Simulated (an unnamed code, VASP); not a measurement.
# Cross-check of BN between VASP and the unnamed code

Wanted: the spread between two codes on one cell, functional and k mesh. The structure shown is the end of the unnamed-code relaxation below.

Program: the unnamed code. Level of theory: plane waves, with VASP 6.6.1 beside it; LDA. Results are calculated unless marked as measured.

## Step 1: Set-up

The structure is orthorhombic, space group Imm2 (No. 44). Conventional cell: a = 2.481 Å, b = 2.531 Å, c = 3.597 Å, α = 90.00°, β = 90.00°, γ = 90.00°. B has 4 N at 1.53 to 1.55 Å nearest. N has 4 B at 1.53 to 1.55 Å nearest. Farther neighbours and most contacts between anions are not listed.

## Step 2: unnamed code: relaxation, LDA

The unnamed code runs on its PAW soft_1 files.

This run makes the geometry at which the two programs are then compared.

input.yaml

```yaml
crystal:
  lattice:
    - [-0.0177712189, 1.7718980276, 1.7941101195]
    - [1.7718980276, -0.0177712189, 1.7941101195]
    - [1.7541268087, 1.7541268087, 0.0]
  atoms:
    - { symbol: B, position: [-0.0001618148, -0.0001618148, 0.0001618148] }
    - { symbol: "N", position: [0.2501618148, 0.2501618148, 0.2498381852] }
  conventional_axes: [[0, 0, 1], [1, -1, 0], [1, 1, -1]]
kpoints:
  mp_grid: { grid: [12, 12, 12] }
hamiltonian:
  xc: lda
  pseudopotentials: { kind: paw, paw: { folder: soft_1 }, xc_functional: pbe }
scf:
  occupations: { method: fixed }
output:
  forces: true
  stress: true
  eigenvalues: true
relax:
  adjacent_minimum: "off"
  f_tol: 0.001
  max_steps: 60
  cell: { stress_tol: 0.01, fix: [a, angles] }
```

Started as:

```bash
dft run input.yaml --threads 4 --pin off --max-ram 10240MiB --backend cpu --events-out ev --progress --plain --runs-dir out
```

Numbers of over 12 decimals in the logs are rounded to 6 here.

The log of the run:

```text
Engine: dft, aarch64-unknown-linux-gnu
Pseudopotentials: kind: paw
Pseudopotential: B, paw, valence charge 3, recommended cutoff 420 eV (normal), soft_1/B.paw
Pseudopotential: N, paw, valence charge 5, recommended cutoff 420 eV (normal), soft_1/N.paw
Functional definition: SPW92
  exchange = slater_x
  correlation = pw_c
Crystal: 2 atoms, lattice volume = 11.265 Å³
Basis set: ecut = 420 eV, 221 PW (Γ)
Bands: 8, of which v1, the nominal top of the filled ones, is band 4 counted from 1 (3 counted from 0)
Symmetry: 4 space group operations
Space group: Imm2 (ITA 44), of the structure as read, at distance tolerance 2.2e-5 Å
k-points: 280 of 1728 (time reversal used)
Non-local potential: B, projectors of the file, l = 0: 2, l = 1: 2, l = 2: 1
Non-local potential: N, projectors of the file, l = 0: 2, l = 1: 2, l = 2: 1
PAW form: soft (Blöchl's): semilocal exchange-correlation on the pseudo side does not see the compensation charge
PAW frozen core: B, regenerated for the run's functional, and the local potential with it (the file was generated under x = pbe(κ = 0.804, μ = 0.219515), c = pbe(β = 0.066725))
PAW frozen core: N, regenerated for the run's functional, and the local potential with it (the file was generated under x = pbe(κ = 0.804, μ = 0.219515), c = pbe(β = 0.066725))
PAW one-centre angular grid: B, 110 points (default); XC on 64 Gauss nodes
PAW one-centre angular grid: N, 110 points (default); XC on 64 Gauss nodes
Initial density: superposition of atomic densities (chi_scale 0.1, normalization cell, long waves kept (reshape's long-wave potential 0.00 eV rms))
Initial wavefunctions: pseudopotential atomic-orbital guess
Functional: x = slater, c = lda
SCF iter   1: F=—  HF=-527.268859 eV  |F-HF|=—  |Δ(HF+E_count)|=         —  Δρ=1.54e-1  dr2=2.11e0  ethr=3.10e-3  ⟨swp⟩=3.9  Hψ=12704  notcnv=0  defer=451
preconditioner: auto → none  [insulator: Δε(μ)=5.788 eV  Ē_g=20.927 eV  n_scr=0 (ndim 8)  ℏωp=31.3 eV  f_vac=0.000  ε∞_Penn≈3.2]
SCF iter   2: F=—  HF=-526.542208 eV  |F-HF|=—  |Δ(HF+E_count)|=   7.27e-1  Δρ=6.54e-2  dr2=2.67e-1  ethr=3.10e-3  ⟨swp⟩=2.0  Hψ=6572  notcnv=0  defer=73
SCF iter   3: F=—  HF=-526.466675 eV  |F-HF|=—  |Δ(HF+E_count)|=   7.55e-2  Δρ=2.19e-2  dr2=3.30e-2  ethr=3.10e-3  ⟨swp⟩=3.0  Hψ=3934  notcnv=0  defer=474
SCF iter   4: F=—  HF=-526.456976 eV  |F-HF|=—  |Δ(HF+E_count)|=   9.70e-3  Δρ=2.96e-3  dr2=3.28e-4  ethr=4.13e-4  ⟨swp⟩=3.0  Hψ=3934  notcnv=0  defer=555
SCF iter   5: F=—  HF=-526.456958 eV  |F-HF|=—  |Δ(HF+E_count)|=   1.80e-5  Δρ=1.67e-4  dr2=1.36e-6  ethr=4.11e-6  ⟨swp⟩=3.0  Hψ=3554  notcnv=0  defer=560
SCF iter   6: F=—  HF=-526.456958 eV  |F-HF|=—  |Δ(HF+E_count)|=   1.56e-7  Δρ=1.52e-5  dr2=5.62e-9  ethr=1.25e-9  ⟨swp⟩=5.6  Hψ=11583  notcnv=0
SCF iter   7: F=-526.456958 eV  HF=-526.456958 eV  |F-HF|=2.26e-11  |Δ(HF+E_count)|=  6.79e-11  Δρ=8.56e-7  dr2=4.56e-11  ethr=7.03e-11  ⟨swp⟩=2.0  Hψ=6723  notcnv=0
SCF 1 converged in 7 iterations: F = -526.456958 eV  dr2 = 4.56e-11
  greatest PAW one-centre occupation: 0.786 electrons in one spin orbital (limit 2), on the N atom at site 1 (counted from 0), in its partial waves of l = 0
relax step   1: F+E_penalty+E_count = -526.45695782 eV  Δ(F+E_penalty+E_count) = +0.000e0 eV  max|allowed force component| = 4.009e-2 eV/Å  Δτ_max = 0.0000 Å  P = +7.604 GPa  Ω = 11.265 Å³  fix = [a, alpha, beta, gamma]  reactions: a +20.551 GPa  (7 SCF iters, dr2 threshold 1.00e-7 eV, accepted)
[...]
relax step   3: F+E_penalty+E_count = -526.45701767 eV  Δ(F+E_penalty+E_count) = +2.097e-5 eV  max|allowed force component| = 9.767e-3 eV/Å  Δτ_max = 0.0004 Å  P = +6.600 GPa  Ω = 11.290 Å³  energy of the carried Pulay correction = -1.295e-4 eV  fix = [a, alpha, beta, gamma]  reactions: a +19.960 GPa  (3 SCF iters, dr2 threshold 2.00e-7 eV, accepted)
[...]
relax step   4: F+E_penalty+E_count = -526.45702738 eV  Δ(F+E_penalty+E_count) = -9.707e-6 eV  max|allowed force component| = 3.622e-4 eV/Å  Δτ_max = 0.0002 Å  P = +6.647 GPa  Ω = 11.289 Å³  energy of the carried Pulay correction = -1.220e-4 eV  fix = [a, alpha, beta, gamma]  reactions: a +19.944 GPa  (3 SCF iters, dr2 threshold 3.76e-8 eV, accepted)
[...]
relax step   5: F+E_penalty+E_count = -526.45714025 eV  Δ(F+E_penalty+E_count) = -1.129e-4 eV  max|allowed force component| = 3.657e-4 eV/Å  Δτ_max = 0.0000 Å  P = +6.668 GPa  Ω = 11.289 Å³  fix = [a, alpha, beta, gamma]  reactions: a +19.949 GPa  stress off target by 3.10e-2 GPa on what of the cell is left free  SCF on the basis re-selected at this cell (its energy is not comparable with the rows above)  (5 SCF iters)
[...]
relax step   6: F+E_penalty+E_count = -526.45713750 eV  Δ(F+E_penalty+E_count) = +2.744e-6 eV  max|allowed force component| = 2.725e-7 eV/Å  Δτ_max = 0.0000 Å  P = +6.648 GPa  Ω = 11.289 Å³  energy of the carried Pulay correction = -2.795e-6 eV  fix = [a, alpha, beta, gamma]  reactions: a +19.942 GPa  (2 SCF iters, dr2 threshold 2.40e-9 eV, accepted)
[...]
relax step   7: F+E_penalty+E_count = -526.45714017 eV  Δ(F+E_penalty+E_count) = -2.666e-6 eV  max|allowed force component| = 1.785e-5 eV/Å  Δτ_max = 0.0000 Å  P = +6.648 GPa  Ω = 11.289 Å³  fix = [a, alpha, beta, gamma]  reactions: a +19.942 GPa  stress off target by 1.11e-3 GPa on what of the cell is left free  SCF on the basis re-selected at this cell (its energy is not comparable with the rows above)  (4 SCF iters)
basis re-selected at this cell: Δ(F+E_penalty+E_count) = -2.666e-6 eV, ΔP = -0.000 GPa vs the last step (what re-selecting the basis moved, of the pressure what is left beyond the Pulay correction that the steps carried, after the strain that the cell walked since its last selection, with what the two solves' SCF thresholds leave and, on support functions, any second-order correction that the steps lacked; it is no m [...]
SCF converged after 4 iterations
Free energy (F): -526.457140 eV
Harris-Foulkes:  -526.457140 eV  (|F-HF|=1.14e-13)
Internal energy: -526.457140 eV  (E = F + TS)
E sigma→0 (E₀):  -526.457140 eV
Fermi energy:    11.779424 eV
--- Per-component energies (eV) ---
  E_band       = 28.782283
  E_kinetic    = 185.928949
  E_local      = -155.443754  (includes V_loc(G=0)·N_el)
  E_nonlocal   = 44.244576
  E_hartree    = 47.375370
  E_xc         = -93.035029
  E_vxc        = -115.516937  (∫ρ·V_xc dr)
  E_paw        = -191.843296  (= ΣΔE_a)
  E_vpaw       = -25.182181  (= ΣTr[D̂ρ^β])
  E_aug_tail   = 0.000890  (compensation charges beyond the density's cutoff)
  E_ewald      = -363.810723
  E_core_change = 0.125878  (= ΣΔE_core)
  E_smearing   = -0.000000  (= −TS)
  E_closure    = -0.000000  (closes the sum)
  Σ components = -526.457140   (vs F -526.457140, Δ=0.00e0)
--- Forces (eV/Å), atoms counted from 1 ---
  atom   1  B     -0.00000000     0.00000000    -0.00001788
  atom   2  N      0.00000000    -0.00000000     0.00001783
  max |Σ_I F_I| component: 4.95e-8 eV/Å
--- Stress (GPa, compression-positive) ---
        9.971402       9.970294      -0.000000
        9.970294       9.971402      -0.000000
       -0.000000      -0.000000       0.000096
  P = ⅓ Tr σ = 6.6476 GPa (66.476 kbar)
--- Band table (eV; the first three rows and the last of 280) ---
  k-point 0: bands = ["-8.9461", "11.5414", "11.6315", "11.7794", "20.2606", "20.5551", "20.7862", "22.8780"]
  k-point 1: bands = ["-8.7675", "10.7771", "11.4256", "11.4403", "20.5638", "20.7421", "21.0735", "23.4422"]
  k-point 2: bands = ["-8.2373", "8.6587", "10.9121", "10.9832", "21.1392", "21.2709", "21.6796", "24.6879"]
  k-point 279: bands = ["-3.1332", "2.3230", "6.4327", "6.8508", "16.2164", "21.3407", "30.0071", "30.0244"]
--- Relaxed structure (5 steps of the walk, 5 accepted, 2 SCFs on fresh bases) ---
  F+E_penalty+E_count = -526.45714017 eV   max|allowed force component| = 1.785e-5 eV/Å   (the final SCF, on the basis selected at the relaxed cell)
  cell:  # Å, volume = 11.2892 Å³
    - [-0.017628, 1.771755, 1.798329]
    - [1.771755, -0.017628, 1.798329]
    - [1.754127, 1.754127, 0.0]
  atoms:
    - { symbol: B, position: [-0.000357175, -0.000357175, 0.000357175] }
    - { symbol: N, position: [0.250357, 0.250357, 0.249643] }
```

Elapsed: 8.5 s, on 4 threads of Arm Neoverse V1, shared host; peak memory 0.31 GiB.

## Step 3: VASP: single point, LDA, pair 1

The same cell, functional (in two slightly different forms) and mesh now go to VASP, with its own data sets.

Lines of VASP's logs that name or quote its potential files are left out.

INCAR

```
SYSTEM = BN
PREC = Accurate
ENCUT = 600
EDIFF = 1E-06
NELM = 120
ISMEAR = 0
SIGMA = 0.01
LREAL = .FALSE.
ALGO = Normal
GGA = CA
NBANDS = 10
LORBIT = 11
LWAVE = .FALSE.
LCHARG = .FALSE.
ISIF = 2
LASPH = .TRUE.
GGA_COMPAT = .FALSE.
EFERMI = MIDGAP
KPAR = 2
```

POSCAR

```
BN
1.0
   -0.0176283889      1.7717551976      1.7983290649
    1.7717551976     -0.0176283889      1.7983290649
    1.7541268087      1.7541268087      0.0000000000
B N
1 1
Direct
    0.9996428251      0.9996428251      0.0003571749
    0.2503571749      0.2503571749      0.2496428251
```

KPOINTS

```
Automatic mesh
0
Gamma
12 12 12
0 0 0
```

The projector-augmented-wave data sets are B and N (LDA family, release 64).

Started as:

```bash
mpirun -np 2 vasp_std
```

The log of the run:

```text
[banner, memory and clock lines left out]
running    2 mpi-ranks, on    1 nodes
 distrk:  each k-point on    1 cores,    2 groups
 distr:  one band on    1 cores,    1 groups

 POSCAR found type information on POSCAR B N
 POSCAR found :  2 types and       2 ions
 LDA part: xc-table for (Slater(with rela. corr.)+CA(PZ))
 , standard interpolation
 POSCAR, INCAR and KPOINTS ok, starting setup
 FFT: planning ... GRIDC
 FFT: planning ... GRID_SOFT
 FFT: planning ... GRID
 WAVECAR not read
 entering main loop
       N       E                     dE             d eps       ncg     rms          rms(c)
DAV:   1     0.116091483557E+02    0.11609E+02   -0.55383E+03  5736   0.885E+02
DAV:   2    -0.201304364975E+02   -0.31740E+02   -0.30835E+02  6754   0.171E+02
DAV:   3    -0.206176495045E+02   -0.48721E+00   -0.48612E+00  6556   0.187E+01
DAV:   4    -0.206182763379E+02   -0.62683E-03   -0.62682E-03  6122   0.781E-01
DAV:   5    -0.206182768913E+02   -0.55339E-06   -0.55338E-06  6362   0.237E-02    0.674E+00
DAV:   6    -0.195592030233E+02    0.10591E+01   -0.33178E+00  5700   0.114E+01    0.321E+00
DAV:   7    -0.194335711785E+02    0.12563E+00   -0.10841E-01  6260   0.283E+00    0.181E+00
DAV:   8    -0.194006935497E+02    0.32878E-01   -0.51336E-02  6348   0.163E+00    0.196E-01
DAV:   9    -0.194005435627E+02    0.14999E-03   -0.85957E-04  6140   0.284E-01    0.831E-02
DAV:  10    -0.194005279199E+02    0.15643E-04   -0.43745E-05  6340   0.672E-02    0.140E-02
DAV:  11    -0.194005283559E+02   -0.43597E-06   -0.15892E-06  4254   0.946E-03
   1 F= -.19400528E+02 E0= -.19400528E+02  d E =0.000000E+00
```

Parts of OUTCAR (step 3):

```text
ion  position               nearest neighbor table
   1  1.000  1.000  0.000-   2 1.53   2 1.53   2 1.55   2 1.55
   2  0.250  0.250  0.250-   1 1.53   1 1.53   1 1.55   1 1.55

  LATTYP: Found a body centered orthorhombic cell.
 ALAT       =     2.4807099230
 B/A-ratio  =     1.0200993324
 C/A-ratio  =     1.4498503418

 Subroutine GETGRP returns: Found  4 space group operations
 (whereof  4 operations were pure point group operations)

The static configuration has the point symmetry C_2v.

 Found    280 irreducible k-points:

   k-points           NKPTS =    280   k-points in BZ     NKDIM =    280   number of bands    NBANDS=     10

   dimension x,y,z NGX =    20 NGY =   20 NGZ =   20
   dimension x,y,z NGXF=    40 NGYF=   40 NGZF=   40

   ENCUT  =  600.0 eV  44.10 Ry    6.64 a.u.   5.04  5.04  4.95*2*pi/ulx,y,z

   NELECT =       8.0000    total number of electrons

 k-points in reciprocal lattice and weights: Automatic mesh
   0.00000000  0.00000000  0.00000000       0.001
   0.08333333  0.00000000  0.00000000       0.002
   0.16666667  0.00000000  0.00000000       0.002
   0.25000000  0.00000000  0.00000000       0.002
   0.33333333  0.00000000  0.00000000       0.002
   0.41666667  0.00000000  0.00000000       0.002
   0.50000000  0.00000000  0.00000000       0.001
   0.08333333  0.08333333  0.00000000       0.001
   0.16666667  0.08333333  0.00000000       0.002
[...]
0.25000000  0.25000000  0.50000000       0.001
  -0.25000000  0.25000000  0.50000000       0.001

 average (electrostatic) potential at core
       1 -28.9440       2 -59.5793

 E-fermi :  10.1815

 k-point     1 :       0.0000    0.0000    0.0000
  band No.  band energies     occupation
      1     -12.6263      2.00000
      2       7.8544      2.00000
      3       7.9442      2.00000
      4       8.0922      2.00000
      5      16.5663      0.00000
      6      16.8624      0.00000
      7      17.0926      0.00000
      8      19.2214      0.00000
      9      33.3131      0.00000
    ...

 k-point     2 :       0.0833    0.0000    0.0000
  band No.  band energies     occupation
      1     -12.4533      2.00000
      2       6.9529      2.00000
      3       7.7013      2.00000
      4       7.9113      2.00000
      5      16.8788      0.00000
      6      17.2432      0.00000
      7      17.3710      0.00000
      8      19.6420      0.00000
      9      32.9269      0.00000
    ...

 k-point     3 :       0.1667    0.0000    0.0000
  band No.  band energies     occupation
      1     -11.9399      2.00000
      2       4.7754      2.00000
      3       7.2436      2.00000
      4       7.4711      2.00000
      5      17.4477      0.00000
      6      17.9632      0.00000
      7      18.0223      0.00000
      8      20.7524      0.00000
      9      31.8983      0.00000
    ...

  Total        0.7791595      0.7791595      0.0773311      0.7072695      0.0000000      0.0000000
  in kB      110.5791795    110.5791795     10.9749154    100.3764694      0.0000000      0.0000000
  external PRESSURE =      77.3777581 kB  Pullay stress =       0.0000000 kB

  energy-cutoff  :      600.00
  volume of cell :       11.29
      direct lattice vectors                 reciprocal lattice vectors
    -0.017628389  1.771755198  1.798329065    -0.279425833  0.279425833  0.278035878
     1.771755198 -0.017628389  1.798329065     0.279425833 -0.279425833  0.278035878
     1.754126809  1.754126809  0.000000000     0.285042106  0.285042106 -0.278035878

 POSITION                                       TOTAL-FORCE (eV/Angst)
 -----------------------------------------------------------------------------------
      1.75413      1.75413      3.59537        -0.000000     -0.000000     -0.005581
      0.87706      0.87706      0.90045         0.000000      0.000000      0.005581
 -----------------------------------------------------------------------------------
    total drift:                                0.000000      0.000000      0.000326

  FREE ENERGIE OF THE ION-ELECTRON SYSTEM (eV)
  ---------------------------------------------------
  free  energy   TOTEN  =       -19.4005283559 eV

  energy  without entropy=      -19.4005283559  energy(sigma->0) =      -19.40052836

 total charge
# of ion       s       p       d       tot
------------------------------------------
    1        0.689   1.437   0.000   2.126
    2        1.202   2.776   0.000   3.978
--------------------------------------------------
tot          1.891   4.213   0.000   6.104

[... 3 further parts left out ...]
```

The run ends at a pressure of 7.74 GPa, with forces up to 0.0056 eV/Å.

## Step 4: Comparison

Known differences besides the potentials themselves: the two LDA forms differ slightly; fixed occupations in the unnamed code, narrow Gaussian smearing in VASP; the cutoff is 420 eV in the unnamed code and 600 eV in VASP; VASP's log shows a relativistic correction to its local exchange, the unnamed code's none; the unnamed code's pressure holds a Pulay correction, VASP's none. Total energies have different zeros and are not compared.

The two programs side by side:

```
              quantity  unnamed  VASP  difference
        pressure (GPa)    6.65   7.74       -1.09
gap on the k mesh (eV)   4.190  4.178      +0.012
```

The largest component of a force difference here is 6 meV/Å. A gap on the mesh is an upper bound, since the band edges may lie between its points.

## Step 5: unnamed code: relaxation, LDA

This run makes the geometry at which the two programs are then compared. The cell compared in this pair holds 11.20 Å³, against 11.29 Å³ for the pair before.

The structure compared here is the end of the unnamed-code relaxation.

input.yaml, the sections that differ from step 2:

```yaml
crystal:
  lattice:
    - [-0.0265780155, 1.762805571, 1.7983290649]
    - [1.762805571, -0.0265780155, 1.7983290649]
    - [1.7362275556, 1.7362275556, 0.0]
  atoms:
    - { symbol: B, position: [-0.0003571749, -0.0003571749, 0.0003571749] }
    - { symbol: "N", position: [0.2503571749, 0.2503571749, 0.2496428251] }
  conventional_axes: [[0, 0, 1], [1, -1, 0], [1, 1, -1]]
# kpoints, hamiltonian, scf, output, relax: as in step 2
```

Started as:

```bash
dft run input.yaml --threads 4 --pin off --max-ram 10240MiB --backend cpu --events-out ev --progress --plain --runs-dir out
```

The log of the run:

```text
[...]
Crystal: 2 atoms, lattice volume = 11.174 Å³
Basis set: ecut = 420 eV, 215 PW (Γ)
Bands: 8, of which v1, the nominal top of the filled ones, is band 4 counted from 1 (3 counted from 0)
Symmetry: 4 space group operations
[...]
k-points: 280 of 1728 (time reversal used)
[...]
--- Band table (eV; the first three rows and the last of 280) ---
[...]
--- Relaxed structure (5 steps of the walk, 5 accepted, 2 SCFs on fresh bases) ---
[...]
cell:  # Å, volume = 11.1983 Å³
    - [-0.026420, 1.762648, 1.802557]
    - [1.762648, -0.026420, 1.802557]
    - [1.736228, 1.736228, 4.827339372261247e-11]
  atoms:
    - { symbol: B, position: [-0.000585851, -0.000585851, 0.000585851] }
    - { symbol: N, position: [0.250586, 0.250586, 0.249414] }
[key lines of the parts left out:]
SCF converged after 4 iterations
Free energy (F): -526.438887 eV
Fermi energy:    11.993386 eV
P = ⅓ Tr σ = 10.2828 GPa (102.828 kbar)
```

Run time: 7.4 s. Hardware: 4 threads of Arm Neoverse V1, shared host; peak memory 0.31 GiB.

## Step 6: VASP: single point, LDA, pair 2

The same cell, functional (in two slightly different forms) and mesh now go to VASP, with its own data sets.

INCAR is that of step 3.

POSCAR

```
BN
1.0
   -0.0264199762      1.7626475318      1.8025566233
    1.7626475318     -0.0264199762      1.8025566233
    1.7362275556      1.7362275556      0.0000000000
B N
1 1
Direct
    0.9994141493      0.9994141493      0.0005858507
    0.2505858507      0.2505858507      0.2494141493
```

KPOINTS is that of step 3.

Started as:

```bash
mpirun -np 2 vasp_std
```

The log of the run:

```text
[... set-up lines as in an earlier step ...]
 entering main loop
       N       E                     dE             d eps       ncg     rms          rms(c)
DAV:   1     0.110422016005E+02    0.11042E+02   -0.55962E+03  5776   0.893E+02
DAV:   2    -0.201235110941E+02   -0.31166E+02   -0.29779E+02  6706   0.171E+02
DAV:   3    -0.206165016876E+02   -0.49299E+00   -0.49178E+00  6496   0.186E+01
DAV:   4    -0.206171392607E+02   -0.63757E-03   -0.63756E-03  6120   0.783E-01
[...]
DAV:   9    -0.193813745413E+02    0.14952E-03   -0.86524E-04  6136   0.286E-01    0.839E-02
DAV:  10    -0.193813588987E+02    0.15643E-04   -0.44355E-05  6348   0.676E-02    0.142E-02
DAV:  11    -0.193813592987E+02   -0.40004E-06   -0.15180E-06  4210   0.946E-03
   1 F= -.19381359E+02 E0= -.19381359E+02  d E =0.000000E+00
```

Hardware: 2 MPI ranks of AMD EPYC 9R45 (Zen 5), shared host.

(Continued in part 2 of 2.)

[Lines on the potential files, build, host, timing and source positions are cut from VASP's logs without a mark.]

[Logs are printed without paths, hosts, clocks, repeated set-up lines and the standing remarks that a program may print on its own settings, such as how far it seeks lower states.]

[Hosts, paths, dates, database ids (printed as entryN), source tags and the programs' standing remarks are cut or masked in the printed files.]

[VASP runs that did not converge can be left out without a line of their own.]
